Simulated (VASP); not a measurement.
# Ta2O5 (Pmm2) in VASP: notebook, part 2 of 2

VASP 6.6.1. Earlier steps stand in the parts before.

## Step 3: Single point, r2SCAN (all Ta atoms moved +0.125 Å, as atom 1 along Cartesian [0 1 0])

The input, POSCAR:

```
Ta2O5
1.0
    3.6656528721      0.0000000000      0.0000000000
    0.0000000000      3.8573466781      0.0000000000
    0.0000000000      0.0000000000      6.4561877307
Ta O
2 5
Direct
    0.5000000000      0.0324056950      0.5000000000
    0.0000000000      0.0324056950      0.0000000000
    0.5000000000      0.5000000000      0.5000000000
    0.0000000000      0.0000000000      0.6796671575
    0.0000000000      0.5000000000      0.0000000000
    0.5000000000      0.0000000000      0.0000000000
    0.0000000000      0.0000000000      0.3203328425
```

The input, INCAR.step1:

```
SYSTEM = Ta2O5
PREC = Accurate
ENCUT = 520
ISMEAR = 0
SIGMA = 0.05
LREAL = .FALSE.
LASPH = .TRUE.
NELM = 100
NBANDS = 35
GGA = PE
ALGO = Normal
EDIFF = 1E-4
LWAVE = .TRUE.
LCHARG = .FALSE.
```

The input, INCAR.step2:

```
SYSTEM = Ta2O5
PREC = Accurate
ENCUT = 520
EDIFF = 1E-6
ISMEAR = 0
SIGMA = 0.05
LREAL = .FALSE.
LASPH = .TRUE.
NELM = 100
ALGO = Normal
ISIF = 2
LWAVE = .FALSE.
LCHARG = .TRUE.
METAGGA = R2SCAN
LMIXTAU = .TRUE.
LELF = .TRUE.
LVHAR = .TRUE.
NBANDS = 35
ISTART = 1
```

The input, KPOINTS:

```
Automatic mesh
0
G
  8 8 4
  0 0 0
```

Potentials or basis: VASP PAW PBE potentials, release 64 (Ta_pv, O).

Run with:

```sh
cat potpaw_PBE.64/Ta_pv/POTCAR potpaw_PBE.64/O/POTCAR > POTCAR
cp INCAR.step1 INCAR
mpirun -np 1 vasp_std > vasp.out
cp INCAR.step2 INCAR
mpirun -np 1 vasp_std > vasp.out
```

OUTCAR:

```text
SYSTEM = Ta2O5
   PREC = Accurate
   ENCUT = 520
   EDIFF = 1E-6
   ISMEAR = 0
   LREAL = .FALSE.
   LASPH = .TRUE.
   NELM = 100
   ISIF = 2
   METAGGA = R2SCAN
   ISTART = 1

 ion  position               nearest neighbor table
   1  0.500  0.032  0.500-   3 1.80   3 2.05   7 2.17   4 2.17   4 2.17   7 2.17
   2  0.000  0.032  0.000-   5 1.80   6 1.84   6 1.84   5 2.05   4 2.07   7 2.07
   3  0.500  0.500  0.500-   1 1.80   1 2.05
   4  0.000  0.000  0.680-   2 2.07   1 2.17   1 2.17
   5  0.000  0.500  0.000-   2 1.80   2 2.05
   6  0.500  0.000  0.000-   2 1.84   2 1.84
   7  0.000  0.000  0.320-   2 2.07   1 2.17   1 2.17

  LATTYP: Found a simple orthorhombic cell.
 ALAT       =     3.6656528721
 B/A-ratio  =     1.0522945878
 C/A-ratio  =     1.7612654433

  Lattice vectors:

 A1 = (   3.6656528721,   0.0000000000,   0.0000000000)
 A2 = (   0.0000000000,   3.8573466781,   0.0000000000)
 A3 = (   0.0000000000,   0.0000000000,   6.4561877307)

Analysis of symmetry for initial positions (statically):
=====================================================================
[... 180 lines left out ...]

  energy without entropy =     -146.21731856  energy(sigma->0) =     -146.21731856

 E-fermi :   2.2299     XC(G=0): -11.1027

 val. band max:        1.9636732652   @ k =   0.5000   0.5000   0.0000
 cond. band min:       2.9542686710   @ k =   0.0000   0.0000   0.0000
 fundamental gap:      0.9905954058
 Fermi energy:         2.2298754377

 k-point     1 :       0.0000    0.0000    0.0000
  band No.  band energies     occupation
      1     -35.8130      2.00000
      2     -35.6268      2.00000
      3     -35.3782      2.00000
      4     -33.4385      2.00000
      5     -33.3093      2.00000
      6     -33.1988      2.00000
[... 901 lines left out ...]
     34       9.9844      0.00000
     35      10.7117      0.00000

 [... further k-points ...]
[... 5 lines left out ...]
  --------------------------------------------------------------------------------------
  -------------------------------------------------------------------------------------
  Total        0.0745171      6.3068847      0.1767216      0.0000000      0.0000000      0.0000000
  in kB        1.3078273    110.6902359      3.1015870      0.0000000      0.0000000      0.0000000
  external PRESSURE =      38.3665500 kB  Pullay stress =       0.0000000 kB

 VOLUME and BASIS-vectors are now :
 -----------------------------------------------------------------------------
  energy-cutoff  :      520.00
  volume of cell :       91.29
      direct lattice vectors                 reciprocal lattice vectors
     3.665652872  0.000000000  0.000000000     0.272802700  0.000000000  0.000000000
     0.000000000  3.857346678  0.000000000     0.000000000  0.259245560  0.000000000
     0.000000000  0.000000000  6.456187731     0.000000000  0.000000000  0.154890168

 POSITION                                       TOTAL-FORCE (eV/Angst)
 -----------------------------------------------------------------------------------
      1.83283      0.12500      3.22809         0.000000     -1.076370      0.000000
      0.00000      0.12500      0.00000         0.000000     -0.521627      0.000000
      1.83283      1.92867      3.22809         0.000000      0.685432      0.000000
      0.00000      0.00000      4.38806        -0.000000      0.155523      0.016253
      0.00000      1.92867      0.00000         0.000000      1.392355      0.000000
      1.83283      0.00000      0.00000         0.000000     -0.790835      0.000000
      0.00000      0.00000      2.06813        -0.000000      0.155523     -0.016253
 -----------------------------------------------------------------------------------
    total drift:                                0.000000     -0.007621     -0.000000

  FREE ENERGIE OF THE ION-ELECTRON SYSTEM (eV)
  ---------------------------------------------------
  free  energy   TOTEN  =      -146.2173185614 eV

  energy  without entropy=     -146.2173185614  energy(sigma->0) =     -146.21731856
```

OSZICAR.step1:

```text
N       E                     dE             d eps       ncg     rms          rms(c)
DAV:   1     0.461665868312E+03    0.46167E+03   -0.28963E+04  5258   0.148E+03
DAV:   2    -0.497991003424E+02   -0.51146E+03   -0.49554E+03  6394   0.417E+02
DAV:   3    -0.815421196846E+02   -0.31743E+02   -0.31575E+02  6197   0.107E+02
DAV:   4    -0.819391358154E+02   -0.39702E+00   -0.39643E+00  6433   0.131E+01
DAV:   5    -0.819443600343E+02   -0.52242E-02   -0.52232E-02  6221   0.145E+00    0.505E+01
DAV:   6    -0.665067220290E+02    0.15438E+02   -0.66500E+01  6085   0.515E+01    0.186E+01
DAV:   7    -0.661323773548E+02    0.37434E+00   -0.42058E+00  6244   0.125E+01    0.126E+01
DAV:   8    -0.660110971040E+02    0.12128E+00   -0.66554E-01  6078   0.636E+00    0.208E+00
DAV:   9    -0.659811204275E+02    0.29977E-01   -0.83704E-02  5875   0.205E+00    0.733E-01
DAV:  10    -0.659774370004E+02    0.36834E-02   -0.17336E-02  5956   0.925E-01    0.382E-01
DAV:  11    -0.659778759923E+02   -0.43899E-03   -0.27578E-03  6231   0.305E-01    0.111E-01
DAV:  12    -0.659779585960E+02   -0.82604E-04   -0.28887E-04  5316   0.139E-01
   1 F= -.65977959E+02 E0= -.65977959E+02  d E =-.182595E-12
```

It took 10 min on 1 thread of Intel Xeon Platinum 8259CL at 2.50GHz (Skylake/Cascade Lake), shared host; peak memory 0.33 GiB.

What came out:

| Property | Result |
| --- | --- |
| Free energy | -146.2173 eV |
| Pressure | 3.8 GPa |
| Largest force | 1.392 eV/Å |
| Band gap on the k mesh | 0.99 eV (least direct gap 1.09 eV) |

Forces in eV/Å, atoms in the order of the input:
```
Ta   0.000 -1.076  0.000
Ta   0.000 -0.522  0.000
O    0.000  0.685  0.000
O    0.000  0.156  0.016
O    0.000  1.392  0.000
O    0.000 -0.791  0.000
O    0.000  0.156 -0.016
```

Levels at points of the mesh, in eV from the valence-band top:
```csv
k point,band 22,band 23,band 24,band 25,band 26,band 27,band 28,band 29,band 30,band 31
"(0.00, 0.00, 0.00)",-1.96,-1.65,-1.20,-1.18,-0.97,0.99,1.73,1.90,2.73,3.60
"(0.50, 0.00, 0.00)",-2.42,-2.17,-1.76,-1.38,-1.27,1.00,1.09,2.96,3.63,4.36
"(0.00, 0.50, 0.00)",-2.93,-2.43,-1.45,-1.34,-0.88,1.23,2.80,4.50,4.55,6.13
"(0.50, 0.50, 0.00)",-2.34,-2.21,-1.65,-1.05,0.00,1.09,3.88,4.12,4.98,6.67
"(0.00, 0.00, 0.50)",-2.12,-2.07,-1.55,-1.18,-0.97,1.62,1.67,2.05,3.44,3.59
"(0.50, 0.00, 0.50)",-2.85,-2.16,-1.70,-1.56,-1.15,1.13,1.34,2.36,3.59,4.55
"(0.00, 0.50, 0.50)",-2.90,-2.53,-1.64,-1.57,-1.49,1.82,3.40,4.50,4.60,6.31
"(0.50, 0.50, 0.50)",-3.44,-3.30,-2.34,-0.97,0.00,1.43,3.68,4.16,4.95,6.43
```

Caveat: the cell differs from its parent crystal (all Ta atoms moved +0.125 Å, as atom 1 along Cartesian [0 1 0]); the stress differs along the axes, from 0 to 11 GPa; the PAW data sets were made with another functional, which shifts forces and pressure a little; spin-orbit coupling is left out, which moves the levels of the heavy elements.
